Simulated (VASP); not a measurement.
# Dynamics of CoSi at finite temperature

Wanted: temperature and structure of CoSi along a short trajectory. The start is a cell from a database of measured crystal structures.

Program: VASP 6.6.1. Level of theory: RPBE, spin-polarised from a ferromagnetic start; plane waves and PAW (Co, Si). Results are calculated unless marked as measured.

The database entry behind the starting cell differs from later determinations by our own check (0.1 to 0.3 % short, probably kX units), so it need not match the best structure at ambient conditions.

## (1) The structure

It takes space group P2_13 (No. 198, cubic). Conventional cell: a = 4.438 Å, b = 4.438 Å, c = 4.438 Å, α = 90.00°, β = 90.00°, γ = 90.00°. Co has 7 Si at 2.28 to 2.47 Å nearest. Nearest to Si lie 7 Co at 2.28 to 2.47 Å. Farther neighbours are not listed.

As a file:

```cif
data_structure
_symmetry_space_group_name_H-M 'P2_13'
_symmetry_Int_Tables_number 198
_cell_length_a 4.4380
_cell_length_b 4.4380
_cell_length_c 4.4380
_cell_angle_alpha 90.000
_cell_angle_beta 90.000
_cell_angle_gamma 90.000
_cell_volume 87.41
loop_
_atom_site_label
_atom_site_type_symbol
_atom_site_symmetry_multiplicity
_atom_site_Wyckoff_symbol
_atom_site_fract_x
_atom_site_fract_y
_atom_site_fract_z
_atom_site_occupancy
Co1 Co 4 a 0.86000 0.64000 0.36000 1
Si1 Si 4 a 0.15700 0.34300 0.65700 1
```

## (2) Relax the host

The later steps need the crystal at this functional's own lattice; a raised cutoff keeps the stress reliable while the cell changes.

Contents of INCAR:

```
SYSTEM = CoSi
PREC = Accurate
ENCUT = 350
EDIFF = 1E-06
NELM = 120
ISMEAR = 0
SIGMA = 0.1
LREAL = .FALSE.
ALGO = Normal
GGA = RP
NBANDS = 43
ISPIN = 2
MAGMOM = 2 2 2 2 0 0 0 0
LASPH = .TRUE.
LMAXMIX = 4
LORBIT = 11
LWAVE = .FALSE.
LCHARG = .FALSE.
KPAR = 4
IBRION = 2
NSW = 40
ISIF = 3
EDIFFG = -0.02
POTIM = 0.4
```

Contents of POSCAR:

```
CoSi
1.0
    4.4380000000      0.0000000000      0.0000000000
    0.0000000000      4.4380000000      0.0000000000
    0.0000000000      0.0000000000      4.4380000000
Co Si
4 4
Direct
    0.8600000000      0.6400000000      0.3600000000
    0.6400000000      0.3600000000      0.8600000000
    0.3600000000      0.8600000000      0.6400000000
    0.1400000000      0.1400000000      0.1400000000
    0.1570000000      0.3430000000      0.6570000000
    0.3430000000      0.6570000000      0.1570000000
    0.6570000000      0.1570000000      0.3430000000
    0.8430000000      0.8430000000      0.8430000000
```

Contents of KPOINTS:

```
Automatic mesh
0
Gamma
4 4 4
0 0 0
```

PAW data sets: Co and Si (PBE family, release 64).

Command:

```bash
> mpirun -np 4 vasp_std
```

Log:

```text
[banner, memory and clock lines left out]
running    4 mpi-ranks, on    1 nodes
 distrk:  each k-point on    1 cores,    4 groups
 distr:  one band on    1 cores,    1 groups

 POSCAR found type information on POSCAR CoSi
 POSCAR found :  2 types and       8 ions
|                                                                             |
|               ----> ADVICE to this user running VASP <----                  |
|                                                                             |
|     You enforced a specific xc type in the INCAR file but a different       |
|     [... a line on the potential file left out ...]
|     I HOPE YOU KNOW WHAT YOU ARE DOING!                                     |
|                                                                             |

 LDA part: xc-table for (Slater+PW92), standard interpolation
 POSCAR, INCAR and KPOINTS ok, starting setup
 FFT: planning ... GRIDC
 FFT: planning ... GRID_SOFT
 FFT: planning ... GRID
 WAVECAR not read
 entering main loop
       N       E                     dE             d eps       ncg     rms          rms(c)
DAV:   1     0.289235041015E+03    0.28924E+03   -0.15993E+04  1892   0.101E+03
DAV:   2    -0.327678029573E+02   -0.32200E+03   -0.29747E+03  1898   0.266E+02
DAV:   3    -0.548977769404E+02   -0.22130E+02   -0.20894E+02  2209   0.829E+01
DAV:   4    -0.555257742312E+02   -0.62800E+00   -0.62451E+00  2258   0.135E+01
DAV:   5    -0.555472471548E+02   -0.21473E-01   -0.21466E-01  2346   0.231E+00    0.300E+01
DAV:   6    -0.633923063782E+02   -0.78451E+01   -0.63117E+01  2314   0.111E+02    0.297E+01
DAV:   7    -0.510696375101E+02    0.12323E+02   -0.34148E+01  2226   0.826E+01    0.788E+00
DAV:   8    -0.512672926273E+02   -0.19766E+00   -0.25592E+00  2287   0.784E+00    0.316E+00
DAV:   9    -0.512014676056E+02    0.65825E-01   -0.17123E-01  2375   0.463E+00    0.143E+00
DAV:  10    -0.512019672270E+02   -0.49962E-03   -0.14285E-02  2599   0.871E-01    0.563E-01
DAV:  11    -0.511994188512E+02    0.25484E-02   -0.20487E-03  2606   0.391E-01    0.246E-01
DAV:  12    -0.511995555722E+02   -0.13672E-03   -0.60280E-04  2247   0.240E-01    0.129E-01
DAV:  13    -0.511995650721E+02   -0.95000E-05   -0.57325E-05  2902   0.677E-02    0.525E-02
DAV:  14    -0.511995685146E+02   -0.34424E-05   -0.17958E-05  2233   0.405E-02    0.176E-02
DAV:  15    -0.511995672125E+02    0.13021E-05   -0.81480E-07  1101   0.861E-03    0.770E-03
DAV:  16    -0.511995663794E+02    0.83315E-06   -0.37576E-07  1072   0.402E-03
   1 F= -.51199566E+02 E0= -.51195289E+02  d E =-.511996E+02  mag=    -0.0001
 curvature:   0.00 expect dE= 0.000E+00 dE for cont linesearch  0.000E+00
 trial: gam= 0.00000 g(F)=  0.148E-01 g(S)=  0.383E-01 ort = 0.000E+00 (trialstep = 0.100E+01)
 search vector abs. value=  0.531E-01
 bond charge predicted
       N       E                     dE             d eps       ncg     rms          rms(c)
DAV:   1    -0.515568933976E+02   -0.35733E+00   -0.56033E+00  2178   0.217E+01    0.529E+00
DAV:   2    -0.519721595565E+02   -0.41527E+00   -0.38170E+00  2188   0.274E+01    0.637E+00
DAV:   3    -0.512226329402E+02    0.74953E+00   -0.13443E+00  2201   0.176E+01    0.993E-01
DAV:   4    -0.512160642270E+02    0.65687E-02   -0.63088E-02  1964   0.121E+00    0.443E-01
DAV:   5    -0.512135837953E+02    0.24804E-02   -0.37342E-03  2681   0.770E-01    0.103E-01
DAV:   6    -0.512135277177E+02    0.56078E-04   -0.58103E-04  2010   0.127E-01    0.341E-02
DAV:   7    -0.512135295064E+02   -0.17887E-05   -0.37723E-05  2280   0.444E-02    0.177E-02
DAV:   8    -0.512135320539E+02   -0.25475E-05   -0.61586E-06  1978   0.267E-02    0.716E-03
DAV:   9    -0.512135320753E+02   -0.21433E-07   -0.15838E-06  1104   0.175E-02
   2 F= -.51213532E+02 E0= -.51209222E+02  d E =-.139657E-01  mag=    -0.0000
 trial-energy change:   -0.013966  1 .order   -0.014735   -0.053057    0.023588
 step:   0.6791(harm=  0.6922)  dis= 0.00468  next Energy=   -51.217342 (dE=-0.178E-01)
 bond charge predicted
       N       E                     dE             d eps       ncg     rms          rms(c)
DAV:   1    -0.512521853229E+02   -0.38653E-01   -0.55634E-01  2226   0.675E+00    0.171E+00
DAV:   2    -0.512925868108E+02   -0.40401E-01   -0.36745E-01  2200   0.862E+00    0.200E+00
DAV:   3    -0.512182748653E+02    0.74312E-01   -0.14524E-01  2172   0.577E+00    0.307E-01
DAV:   4    -0.512174738996E+02    0.80097E-03   -0.68779E-03  1980   0.406E-01    0.108E-01
DAV:   5    -0.512173336266E+02    0.14027E-03   -0.30133E-04  2790   0.183E-01    0.432E-02
DAV:   6    -0.512173252781E+02    0.83485E-05   -0.48301E-05  2590   0.418E-02    0.106E-02
DAV:   7    -0.512173239104E+02    0.13677E-05   -0.76499E-06  2188   0.274E-02    0.577E-03
DAV:   8    -0.512173233980E+02    0.51241E-06   -0.68832E-07  1092   0.415E-03
   3 F= -.51217323E+02 E0= -.51213024E+02  d E =-.177570E-01  mag=     0.0000
 curvature:  -0.35 expect dE=-0.277E-02 dE for cont linesearch -0.504E-06
 trial: gam= 0.14572 g(F)=  0.588E-02 g(S)=  0.213E-02 ort = 0.278E-03 (trialstep = 0.936E+00)
 search vector abs. value=  0.922E-02
 bond charge predicted
       N       E                     dE             d eps       ncg     rms          rms(c)
DAV:   1    -0.512245659856E+02   -0.72421E-02   -0.11526E+00  1978   0.449E+00    0.444E-01
DAV:   2    -0.512280524065E+02   -0.34864E-02   -0.33473E-02  2912   0.196E+00    0.490E-01
DAV:   3    -0.512240093486E+02    0.40431E-02   -0.11251E-02  2238   0.149E+00    0.130E-01
DAV:   4    -0.512238369386E+02    0.17241E-03   -0.67905E-04  2324   0.229E-01    0.496E-02
DAV:   5    -0.512237954803E+02    0.41458E-04   -0.55601E-05  2462   0.445E-02    0.128E-02
DAV:   6    -0.512237943225E+02    0.11577E-05   -0.45281E-06  2166   0.125E-02    0.554E-03
DAV:   7    -0.512237939636E+02    0.35891E-06   -0.44889E-07  1048   0.460E-03
   4 F= -.51223794E+02 E0= -.51219541E+02  d E =-.647057E-02  mag=     0.0000
 trial-energy change:   -0.006471  1 .order   -0.006468   -0.007534   -0.005402
 step:   3.3077(harm=  3.3077)  dis= 0.01769  next Energy=   -51.230637 (dE=-0.133E-01)
 bond charge predicted
       N       E                     dE             d eps       ncg     rms          rms(c)
DAV:   1    -0.512357964144E+02   -0.12002E-01   -0.73675E+00  1978   0.112E+01    0.113E+00
DAV:   2    -0.512569287247E+02   -0.21132E-01   -0.20277E-01  2922   0.484E+00    0.123E+00
DAV:   3    -0.512316232909E+02    0.25305E-01   -0.73162E-02  2200   0.380E+00    0.337E-01
DAV:   4    -0.512305331962E+02    0.10901E-02   -0.43040E-03  2310   0.589E-01    0.134E-01
DAV:   5    -0.512302453631E+02    0.28783E-03   -0.36518E-04  2536   0.116E-01    0.344E-02
DAV:   6    -0.512302353937E+02    0.99694E-05   -0.30872E-05  2220   0.313E-02    0.138E-02
DAV:   7    -0.512302343587E+02    0.10350E-05   -0.44728E-06  2038   0.148E-02    0.217E-03
DAV:   8    -0.512302341968E+02    0.16195E-06   -0.16267E-07  1045   0.256E-03
   5 F= -.51230234E+02 E0= -.51226108E+02  d E =-.129108E-01  mag=    -0.0000
 curvature:  -1.89 expect dE=-0.106E-02 dE for cont linesearch -0.371E-04
 ZBRENT: interpolating
 opt :   3.1451  next Energy=   -51.230269 (dE=-0.129E-01)
 bond charge predicted
       N       E                     dE             d eps       ncg     rms          rms(c)
DAV:   1    -0.512303040812E+02   -0.69722E-04   -0.34976E-02  1978   0.793E-01    0.778E-02
DAV:   2    -0.512304111537E+02   -0.10707E-03   -0.10629E-03  2900   0.355E-01    0.879E-02
DAV:   3    -0.512302832243E+02    0.12793E-03   -0.35136E-04  2238   0.263E-01    0.224E-02
DAV:   4    -0.512302777610E+02    0.54634E-05   -0.20671E-05  2272   0.388E-02    0.869E-03
DAV:   5    -0.512302761693E+02    0.15917E-05   -0.12693E-06  1138   0.810E-03    0.190E-03
DAV:   6    -0.512302761281E+02    0.41171E-07   -0.66567E-07   982   0.664E-03
   6 F= -.51230276E+02 E0= -.51226141E+02  d E =-.129527E-01  mag=     0.0000
 curvature:  -1.76 expect dE=-0.867E-03 dE for cont linesearch -0.204E-06
 trial: gam= 0.11352 g(F)=  0.347E-03 g(S)=  0.144E-03 ort =-0.326E-04 (trialstep = 0.138E+01)
 search vector abs. value=  0.603E-03
 bond charge predicted
       N       E                     dE             d eps       ncg     rms          rms(c)
DAV:   1    -0.512320925136E+02   -0.18163E-02   -0.70551E-02  2358   0.172E+00    0.373E-01
DAV:   2    -0.512339574175E+02   -0.18649E-02   -0.17694E-02  2200   0.186E+00    0.428E-01
DAV:   3    -0.512305749040E+02    0.33825E-02   -0.68161E-03  2207   0.123E+00    0.734E-02
DAV:   4    -0.512305227065E+02    0.52197E-04   -0.36960E-04  2050   0.104E-01    0.237E-02
DAV:   5    -0.512305162667E+02    0.64399E-05   -0.16754E-05  2828   0.410E-02    0.930E-03
DAV:   6    -0.512305154558E+02    0.81089E-06   -0.28675E-06  1792   0.990E-03
   7 F= -.51230515E+02 E0= -.51226385E+02  d E =-.239328E-03  mag=    -0.0000
 trial-energy change:   -0.000239  1 .order   -0.000253   -0.000672    0.000166
 step:   1.0823(harm=  1.1052)  dis= 0.00111  next Energy=   -51.230533 (dE=-0.257E-03)
 reached required accuracy - stopping structural energy minimisation
```

Elapsed: 53 s, on 4 MPI ranks of Intel Xeon 6975P-C (Granite Rapids), shared host; peak memory 0.71 GiB; 2.9 min of CPU time.

The logs omit lines about the potential files and the build; timing stands in the text.

OUTCAR, selected parts (step 2):

```text
ion  position               nearest neighbor table
   1  0.860  0.640  0.360-   5 2.28   6 2.33   7 2.33   8 2.33   7 2.47   8 2.47   6 2.47   2 2.72
                             2 2.72   4 2.72   4 2.72   3 2.72   3 2.72
   2  0.640  0.360  0.860-   6 2.28   5 2.33   7 2.33   8 2.33   5 2.47   7 2.47   8 2.47   1 2.72
                             1 2.72   3 2.72   3 2.72   4 2.72   4 2.72
   3  0.360  0.860  0.640-   7 2.28   6 2.33   5 2.33   8 2.33   6 2.47   5 2.47   8 2.47   4 2.72
                             2 2.72   2 2.72   4 2.72   1 2.72   1 2.72
   4  0.140  0.140  0.140-   8 2.28   6 2.33   7 2.33   5 2.33   6 2.47   5 2.47   7 2.47   1 2.72
                             3 2.72   3 2.72   1 2.72   2 2.72   2 2.72
   5  0.157  0.343  0.657-   1 2.28   2 2.33   3 2.33   4 2.33   3 2.47   4 2.47   2 2.47   8 2.75
                             6 2.75   6 2.75   8 2.75   7 2.75   7 2.75
   6  0.343  0.657  0.157-   2 2.28   1 2.33   3 2.33   4 2.33   1 2.47   3 2.47   4 2.47   8 2.75
                             5 2.75   5 2.75   7 2.75   7 2.75   8 2.75
   7  0.657  0.157  0.343-   3 2.28   2 2.33   1 2.33   4 2.33   2 2.47   1 2.47   4 2.47   8 2.75
                             8 2.75   5 2.75   6 2.75   6 2.75   5 2.75
   8  0.843  0.843  0.843-   4 2.28   2 2.33   3 2.33   1 2.33   2 2.47   1 2.47   3 2.47   5 2.75
                             6 2.75   7 2.75   7 2.75   5 2.75   6 2.75

  LATTYP: Found a simple cubic cell.
 ALAT       =     4.4380000000

 Subroutine GETGRP returns: Found 12 space group operations
 (whereof  3 operations were pure point group operations)

The static configuration has the point symmetry C_3 .
 The point group associated with its full space group is T   .

 Found     11 irreducible k-points:

   k-points           NKPTS =     11   k-points in BZ     NKDIM =     11   number of bands    NBANDS=     43

   dimension x,y,z NGX =    28 NGY =   28 NGZ =   28
   dimension x,y,z NGXF=    56 NGYF=   56 NGZF=   56

   ENCUT  =  350.0 eV  25.72 Ry    5.07 a.u.   6.77  6.77  6.77*2*pi/ulx,y,z

   NELECT =      52.0000    total number of electrons

 k-points in reciprocal lattice and weights: Automatic mesh
   0.00000000  0.00000000  0.00000000       0.016
   0.25000000  0.00000000  0.00000000       0.094
   0.50000000  0.00000000  0.00000000       0.047
   0.25000000  0.25000000  0.00000000       0.188
   0.50000000  0.25000000  0.00000000       0.094
  -0.25000000  0.50000000  0.00000000       0.094
   0.50000000  0.50000000  0.00000000       0.047
   0.25000000  0.25000000  0.25000000       0.125
   0.50000000  0.25000000  0.25000000       0.188
   0.50000000  0.50000000  0.25000000       0.094
   0.50000000  0.50000000  0.50000000       0.016

 average (electrostatic) potential at core
       1 -76.6019       2 -76.6019       3 -76.6019       4 -76.6019       5 -78.0256
       6 -78.0256       7 -78.0256       8 -78.0256

 E-fermi :  11.9885

 spin component 1
 k-point     1 :       0.0000    0.0000    0.0000
  band No.  band energies     occupation
    ...
     23      11.2198      1.00000
     24      11.2198      1.00000
     25      11.9714      0.59549
     26      11.9714      0.59549
     27      11.9714      0.59549
     28      14.4139      0.00000
     29      14.4139      0.00000
     30      14.4139      0.00000
     31      14.8366      0.00000
     32      14.8366      0.00000
    ...

 k-point     2 :       0.2500    0.0000    0.0000
  band No.  band energies     occupation
    ...
     22      11.1199      1.00000
     23      11.2413      1.00000
     24      11.3381      1.00000
     25      11.6743      1.00000
     26      11.8003      0.99612
     27      12.7022      0.00000
     28      13.5954      0.00000
     29      13.6260      0.00000
     30      13.8433      0.00000
     31      14.3375      0.00000
    ...

 k-point     3 :       0.5000    0.0000    0.0000
  band No.  band energies     occupation
    ...
     22      10.9672      1.00000
     23      11.3454      1.00000
     24      11.3454      1.00000
     25      11.5097      1.00000
     26      11.5097      1.00000
     27      12.9603      0.00000
     28      12.9603      0.00000
     29      13.4248      0.00000
     30      13.4248      0.00000
     31      16.1809      0.00000
    ...

 k-point     4 :       0.2500    0.2500    0.0000
  band No.  band energies     occupation
    ...
     22      10.8907      1.00000
     23      11.1483      1.00000
     24      11.3280      1.00000
     25      11.4885      1.00000
     26      11.8229      0.99040
     27      12.7457      0.00000
     28      13.5857      0.00000
     29      13.8921      0.00000
     30      14.0097      0.00000
     31      14.3787      0.00000
    ...

 k-point     5 :       0.5000    0.2500    0.0000
  band No.  band energies     occupation
    ...
     22      10.7614      1.00000
     23      11.1459      1.00000
     24      11.1459      1.00000
     25      11.5931      1.00000
     26      11.5931      1.00000
     27      13.1293      0.00000
     28      13.1293      0.00000
     29      14.1267      0.00000
     30      14.1267      0.00000
     31      14.6155      0.00000
    ...

 k-point     6 :      -0.2500    0.5000    0.0000
  band No.  band energies     occupation
    ...
     22      10.7704      1.00000
     23      11.1854      1.00000
     24      11.1854      1.00000
     25      11.6692      1.00000
     26      11.6692      1.00000
     27      12.8406      0.00000
     28      12.8406      0.00000
     29      14.2305      0.00000
     30      14.2305      0.00000
     31      14.7196      0.00000
    ...

  Total       -0.1514217     -0.1514217     -0.1514217      0.0000000      0.0000000      0.0000000
  in kB       -2.7453694     -2.7453694     -2.7453694      0.0000000      0.0000000      0.0000000
  external PRESSURE =      -2.7453694 kB  Pullay stress =       0.0000000 kB

  energy-cutoff  :      350.00
  volume of cell :       88.37
      direct lattice vectors                 reciprocal lattice vectors
     4.454162061 -0.000000000  0.000000000     0.224509119 -0.000000000  0.000000000
     0.000000000  4.454162061  0.000000000     0.000000000  0.224509119  0.000000000
     0.000000000  0.000000000  4.454162061     0.000000000  0.000000000  0.224509119

 POSITION                                       TOTAL-FORCE (eV/Angst)
 -----------------------------------------------------------------------------------
      3.80803      2.87321      1.58095         0.004294     -0.004294      0.004294
      2.87321      1.58095      3.80803        -0.004294      0.004294      0.004294
      1.58095      3.80803      2.87321         0.004294      0.004294     -0.004294
      0.64613      0.64613      0.64613        -0.004294     -0.004294     -0.004294
      0.69845      1.52863      2.92554        -0.008161      0.008161     -0.008161
      1.52863      2.92554      0.69845         0.008161     -0.008161     -0.008161
      2.92554      0.69845      1.52863        -0.008161     -0.008161      0.008161
      3.75571      3.75571      3.75571         0.008161      0.008161      0.008161
 -----------------------------------------------------------------------------------
    total drift:                                0.000001      0.000001     -0.000000

  FREE ENERGIE OF THE ION-ELECTRON SYSTEM (eV)
  ---------------------------------------------------
  free  energy   TOTEN  =       -51.2305154558 eV

  energy  without entropy=      -51.2222537993  energy(sigma->0) =      -51.22638463

 reached required accuracy - stopping structural energy minimisation

 total charge
# of ion       s       p       d       tot
------------------------------------------
    1        0.431   0.602   7.533   8.567
    2        0.431   0.602   7.533   8.567
    3        0.431   0.602   7.533   8.567
    4        0.431   0.602   7.533   8.567
    5        0.725   0.874   0.000   1.599
    6        0.725   0.874   0.000   1.599
    7        0.725   0.874   0.000   1.599
    8        0.725   0.874   0.000   1.599
--------------------------------------------------
tot          4.626   5.905  30.132  40.664

 magnetization (x)
# of ion       s       p       d       tot
------------------------------------------
    1       -0.000  -0.000  -0.000  -0.000
    2       -0.000  -0.000  -0.000  -0.000
    3       -0.000  -0.000  -0.000  -0.000
    4       -0.000  -0.000  -0.000  -0.000
    5       -0.000   0.000   0.000  -0.000
    6       -0.000   0.000   0.000  -0.000
    7       -0.000   0.000   0.000  -0.000
    8       -0.000   0.000   0.000  -0.000
--------------------------------------------------
tot         -0.000  -0.000  -0.000  -0.000

[... 1 further part left out ...]
```

CONTCAR:

```
CoSi
   1.00000000000000
     4.4541620608823678   -0.0000000000000000    0.0000000000000000
     0.0000000000000000    4.4541620608823678    0.0000000000000000
     0.0000000000000000    0.0000000000000000    4.4541620608823678
  Co              Si
     4     4
Direct
     0.8549373607050258    0.6450626392949742    0.3549373607050257
     0.6450626392949742    0.3549373607050257    0.8549373607050258
     0.3549373607050257    0.8549373607050258    0.6450626392949742
     0.1450626392949742    0.1450626392949742    0.1450626392949742
     0.1568094000519440    0.3431905999480560    0.6568094000519440
     0.3431905999480560    0.6568094000519440    0.1568094000519440
     0.6568094000519440    0.1568094000519440    0.3431905999480560
     0.8431905999480560    0.8431905999480560    0.8431905999480560
```

The moments of the start collapse, so the state is non-magnetic; other starts or orders were not tried. The k-mesh is coarse for a metal. The PAW data sets were made with PBE, which is usual practice but a small mismatch for other functionals. The run keeps the 12 symmetry operations of its start, so it cannot find a distortion of lower symmetry.

(Continued in part 2 of 3.)

[Lines on the potential files, build, host, timing and source positions are cut from VASP's logs without a mark.]

[Logs are printed without paths, hosts, clocks, repeated set-up lines and the standing remarks that a program may print on its own settings, such as how far it seeks lower states.]

[Hosts, paths, dates, database ids (printed as entryN), source tags and the programs' standing remarks are cut or masked in the printed files.]

[Runs that stopped without an error message from VASP are left out.]
